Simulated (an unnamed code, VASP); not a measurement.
## AlAs: VASP beside the unnamed code

Wanted: the spread between two codes on one cell, functional and k mesh. The cell is taken from a series of runs on this material, whose earlier steps may have relaxed, scaled, displaced or heated it; both programs get it as it stands.

Method: plane waves, with VASP 6.6.1 beside it; PBE, in the unnamed code.

### 1. Set-up

The structure is cubic, space group F-43m (No. 216). The conventional cell has a = 5.803 Å, b = 5.803 Å, c = 5.803 Å, α = 90.00°, β = 90.00°, γ = 90.00°. Nearest to Al lie 4 As at 2.51 Å. Nearest to As lie 4 Al at 2.51 Å. Farther neighbours are not listed.

### 2. The unnamed code: zone-centre phonons, PBE

The unnamed code runs on its PAW soft_1 files.

Second derivatives magnify differences that forces hide, and they need a tight electronic threshold.

input.yaml reads:

```yaml
crystal:
  lattice:
    - [0.0, 2.9017080674, 2.9017080674]
    - [2.9017080674, 0.0, 2.9017080674]
    - [2.9017080674, 2.9017080674, 0.0]
  atoms:
    - { symbol: Al, position: [0.0, 0.0, 0.0] }
    - { symbol: As, position: [0.75, 0.75, 0.75] }
kpoints:
  mp_grid: { grid: [12, 12, 12] }
hamiltonian:
  xc: pbe
  pseudopotentials: { kind: paw, paw: { folder: soft_1 } }
scf:
  occupations: { method: fixed }
output:
  eigenvalues: true
phonons:
  method: dfpt
  dielectric: true
  rigid_motions: translations
```

Command:

```bash
$ dft run input.yaml --threads 4 --pin off --max-ram 10240MiB --backend cpu --events-out ev --progress --plain --runs-dir out
```

Numbers of over 12 decimals in the logs are rounded to 6 here.

What it wrote:

```text
Engine: dft, aarch64-unknown-linux-gnu
Pseudopotentials: kind: paw
Pseudopotential: Al, paw, valence charge 3, recommended cutoff 420 eV (normal), soft_1/Al.paw
Pseudopotential: As, paw, valence charge 15, recommended cutoff 420 eV (normal), soft_1/As.paw
Functional definition: PBE
  parameter kappa = 0.804
  parameter beta = 0.066725
  exchange = pbe_x(kappa = kappa, mu = beta*pi^2/3)
  correlation = pbe_c(beta = beta)
Crystal: 2 atoms, lattice volume = 48.864 Å³
Basis set: ecut = 420 eV, 941 PW (Γ), exchange–correlation on 60×60×60 points (8 copies of the dense FFT grid, shifted against one another)
Bands: 13, of which v1, the nominal top of the filled ones, is band 9 counted from 1 (8 counted from 0)
Symmetry: 24 space group operations
k-points: 280 of 1728 (irreducible under 4 space group operations, time reversal used)
Non-local potential: Al, projectors of the file, l = 0: 2, l = 1: 2, l = 2: 1
Non-local potential: As, projectors of the file, l = 0: 2, l = 1: 2, l = 2: 3, l = 3: 1
PAW form: soft (Blöchl's): semilocal exchange-correlation on the pseudo side does not see the compensation charge
PAW one-centre angular grid: Al, 110 points (default); XC on 64 Gauss nodes
PAW one-centre angular grid: As, 590 points (default); XC on 64 Gauss nodes
Initial density: superposition of atomic densities (chi_scale 0.1, normalization cell, long waves kept (reshape's long-wave potential 0.00 eV rms))
Initial wavefunctions: pseudopotential atomic-orbital guess
Functional: x = pbe(κ = 0.804, μ = 0.219515), c = pbe(β = 0.066725)
SCF iter   1: F=—  HF=-5394.719723 eV  |F-HF|=—  |Δ(HF+E_count)|=         —  Δρ=3.36e-2  dr2=6.33e-1  ethr=3.10e-3  ⟨swp⟩=4.7  Hψ=18688  notcnv=0  defer=505
preconditioner: auto → none  [insulator: Δε(μ)=1.612 eV  Ē_g=9.700 eV  n_scr=14 (ndim 8)  ℏωp=15.0 eV  f_vac=0.000  ε∞_Penn≈3.4]
SCF iter   2: F=—  HF=-5394.618620 eV  |F-HF|=—  |Δ(HF+E_count)|=   1.01e-1  Δρ=1.56e-2  dr2=8.95e-2  ethr=3.10e-3  ⟨swp⟩=2.1  Hψ=6555  notcnv=0  defer=511
SCF iter   3: F=—  HF=-5394.612320 eV  |F-HF|=—  |Δ(HF+E_count)|=   6.30e-3  Δρ=4.27e-3  dr2=1.06e-2  ethr=4.97e-4  ⟨swp⟩=3.0  Hψ=6765  notcnv=0  defer=515
SCF iter   4: F=—  HF=-5394.609694 eV  |F-HF|=—  |Δ(HF+E_count)|=   2.63e-3  Δρ=7.21e-4  dr2=1.34e-4  ethr=5.89e-5  ⟨swp⟩=2.0  Hψ=6734  notcnv=0  defer=548
SCF iter   5: F=—  HF=-5394.609739 eV  |F-HF|=—  |Δ(HF+E_count)|=   4.56e-5  Δρ=2.01e-4  dr2=8.02e-6  ethr=7.42e-7  ⟨swp⟩=2.5  Hψ=5812  notcnv=0  defer=548
SCF iter   6: F=—  HF=-5394.609747 eV  |F-HF|=—  |Δ(HF+E_count)|=   7.48e-6  Δρ=2.11e-5  dr2=1.16e-7  ethr=4.46e-8  ⟨swp⟩=2.0  Hψ=4551  notcnv=0
SCF iter   7: F=—  HF=-5394.609747 eV  |F-HF|=—  |Δ(HF+E_count)|=   1.04e-7  Δρ=1.57e-6  dr2=1.47e-9  ethr=6.43e-10  ⟨swp⟩=2.0  Hψ=6160  notcnv=0
SCF iter   8: F=-5394.609747 eV  HF=-5394.609747 eV  |F-HF|=7.28e-12  |Δ(HF+E_count)|=   2.29e-9  Δρ=1.56e-7  dr2=1.21e-11  ethr=1.00e-12  ⟨swp⟩=8.2  Hψ=22089  notcnv=0
SCF 1 converged in 8 iterations: F = -5394.609747 eV  dr2 = 1.21e-11
  greatest PAW one-centre occupation: 0.999 electrons in one spin orbital (limit 2), on the As atom at site 1 (counted from 0), in its partial waves of l = 2
NSCF: frozen V_eff on 1 k-points
DFPT response loops at Γ: preconditioner auto → none (the input reference at scf.mixing.eps_inf says where Resta's filter doesn't serve); β = 0.50; Broyden in place of MSR1
── the response to a field inside a basis, on 12×12×12 k-points: an SCF that follows is theirs, and a resumed run solves both again ──
Bands: 10, of which v1, the nominal top of the filled ones, is band 9 counted from 1 (8 counted from 0)
k-points: 182 of 1728 (irreducible under 6 space group operations, time reversal used)
Initial density: handed on by an earlier stage of this run
Initial wavefunctions: pseudopotential atomic-orbital guess (no wavefunctions were taken with the density)
Eigensolver: Dense (182 Hₖ)
SCF iter   1: F=—  HF=-5394.608265 eV  |F-HF|=—  |Δ(HF+E_count)|=         —  Δρ=6.33e-5  dr2=7.53e-7  ethr=1.00e-1
preconditioner: auto → none  [insulator: Δε(μ)=1.649 eV  Ē_g=7.402 eV  n_scr=14 (ndim 8)  ℏωp=15.0 eV  f_vac=0.010  ε∞_Penn≈5.1]
SCF iter   2: F=—  HF=-5394.608266 eV  |F-HF|=—  |Δ(HF+E_count)|=   6.04e-7  Δρ=3.52e-5  dr2=2.58e-7  ethr=4.18e-9
SCF iter   3: F=-5394.608266 eV  HF=-5394.608266 eV  |F-HF|=1.89e-8  |Δ(HF+E_count)|=   3.12e-7  Δρ=8.10e-6  dr2=2.86e-8  ethr=1.43e-9
SCF 1 converged in 3 iterations: F = -5394.608266 eV  dr2 = 2.86e-8
DFPT response loops at Γ: mixed as the last ones told, above
WARN: field response: ε∞ stands inside a basis, on 12×12×12 points; the force constants stand on the 12×12×12 k-mesh, whose period is 12.46 times the interband length at k = (0.0000, 0.0000, 0.0000), direct gap 1.479 eV, under 14: take them and everything formed from them as unconverged, and compare with a denser kpoints.mp_grid
SCF converged after 8 iterations
Free energy (F): -5394.609747 eV
Harris-Foulkes:  -5394.609747 eV  (|F-HF|=7.28e-12)
Internal energy: -5394.609747 eV  (E = F + TS)
E sigma→0 (E₀):  -5394.609747 eV
Fermi energy:    5.338808 eV
--- Per-component energies (eV) ---
  E_band       = -283.610499
  E_kinetic    = 118.875899
  E_local      = -2437.362352  (includes V_loc(G=0)·N_el)
  E_nonlocal   = -383.388768
  E_hartree    = 1318.135886
  E_xc         = -107.368789
  E_vxc        = -101.967481  (∫ρ·V_xc dr)
  E_paw        = -2482.954309  (= ΣΔE_a)
  E_vpaw       = -116.039790  (= ΣTr[D̂ρ^β])
  E_aug_tail   = -0.000006  (compensation charges beyond the density's cutoff)
  E_ewald      = -1420.547307
  E_smearing   = -0.000000  (= −TS)
  E_closure    = -0.000000  (closes the sum)
  Σ components = -5394.609747   (vs F -5394.609747, Δ=0.00e0)
--- Band table (eV; the first three rows and the last of 280) ---
  k-point 0: bands = [... 5 lower, -6.1238, 5.3388, 5.3388, 5.3388, 6.8180, 9.5139, 9.5139, 9.5139]
  k-point 1: bands = [... 5 lower, -6.0618, 4.5331, 5.2685, 5.2685, 7.4078, 9.5984, 9.6410, 9.6410]
  k-point 2: bands = [... 5 lower, -5.8822, 3.2827, 5.0959, 5.0959, 7.7766, 9.9228, 9.9228, 10.2235]
  k-point 279: bands = [... 5 lower, -4.3721, 0.4563, 2.4445, 2.7658, 9.6399, 10.5986, 10.7777, 11.3205]
--- Phonons (Γ-DFPT): 2 representative perturbations + reference, on 280 of 1728 k-points (Σ response iterations 6) ---
  k mesh reduced under 4 symmetry operations, with k and −k counted as one. Each operation leaves every solved perturbation unchanged. A smaller set is not considered because the run solves the response to a homogeneous field
  ASR residual: 7.008e-5 → 0.000e0 eV/Å²; symmetrization residual: 1.086e-6 eV/Å²
  ASR residual per site (eV/Å²): 2.30e-5 7.01e-5
  Γ frequencies (cm⁻¹): 0.00 0.00 0.00 330.10 330.10 330.10
  ε∞ (high-frequency dielectric tensor):
        9.797751     0.000000     0.000000
        0.000000     9.797751     0.000000
        0.000000     0.000000     9.797751
  ε⁰ (static dielectric tensor: ions relaxed, cell fixed):
       12.037450     0.000000     0.000000
        0.000000    12.037450     0.000000
        0.000000     0.000000    12.037450
  ε⁰ − ε∞ (ionic part):
        2.239699    -0.000000     0.000000
       -0.000000     2.239699     0.000000
        0.000000     0.000000     2.239699
  softest optical mode at Γ: 330.10 cm⁻¹; the repairs (sum rule, projections) moved no ω² at Γ by more than (0.57 cm⁻¹)²
  Born effective charges Z* (e; rows j = field, columns β = displacement):
    site 0:
         2.19265   -0.00000    0.00000
         0.00000    2.19265    0.00000
         0.00000    0.00000    2.19265
    site 1:
        -2.19265    0.00000   -0.00000
        -0.00000   -2.19265   -0.00000
        -0.00000   -0.00000   -2.19265
  Z* charge neutrality: 1.303e-4 e pre-enforcement
  solved inside a basis spanned on kpoints, on 12×12×12 k-points, its susceptibility summed on 16×16×16: ε∞ is read to err by 3.1e-2, Z* by 1.6e-2 e (field_mesh: kpoints solves on kpoints); Z* is corrected for what the basis lacks
  optical modes at Γ without the LO–TO term, one row a degenerate level:
      ω (cm⁻¹)  modes    IR ((D/Å)²/amu)
        330.10      3            16.7739
  optical modes at Γ + LO–TO along q̂ = [1.0000, 0.0000, 0.0000]:
      ω (cm⁻¹)  modes    IR ((D/Å)²/amu)
        330.10      2            11.1826
        365.89      1             5.5913
  optical modes at Γ + LO–TO along q̂ = [0.0000, 1.0000, 0.0000]:
      ω (cm⁻¹)  modes    IR ((D/Å)²/amu)
        330.10      2            11.1826
        365.89      1             5.5913
  optical modes at Γ + LO–TO along q̂ = [0.0000, 0.0000, 1.0000]:
      ω (cm⁻¹)  modes    IR ((D/Å)²/amu)
        330.10      2            11.1826
        365.89      1             5.5913
```

It took 37 s on 4 threads of Arm Neoverse V1, shared host; peak memory 0.92 GiB.

[end of part 1 of 2]

[Lines on the potential files, build, host, timing and source positions are cut from VASP's logs without a mark.]

[Logs are printed without paths, hosts, clocks, repeated set-up lines and the standing remarks that a program may print on its own settings, such as how far it seeks lower states.]

[Hosts, paths, dates, database ids (printed as entryN), source tags and the programs' standing remarks are cut or masked in the printed files.]

[VASP runs that did not converge can be left out without a line of their own.]
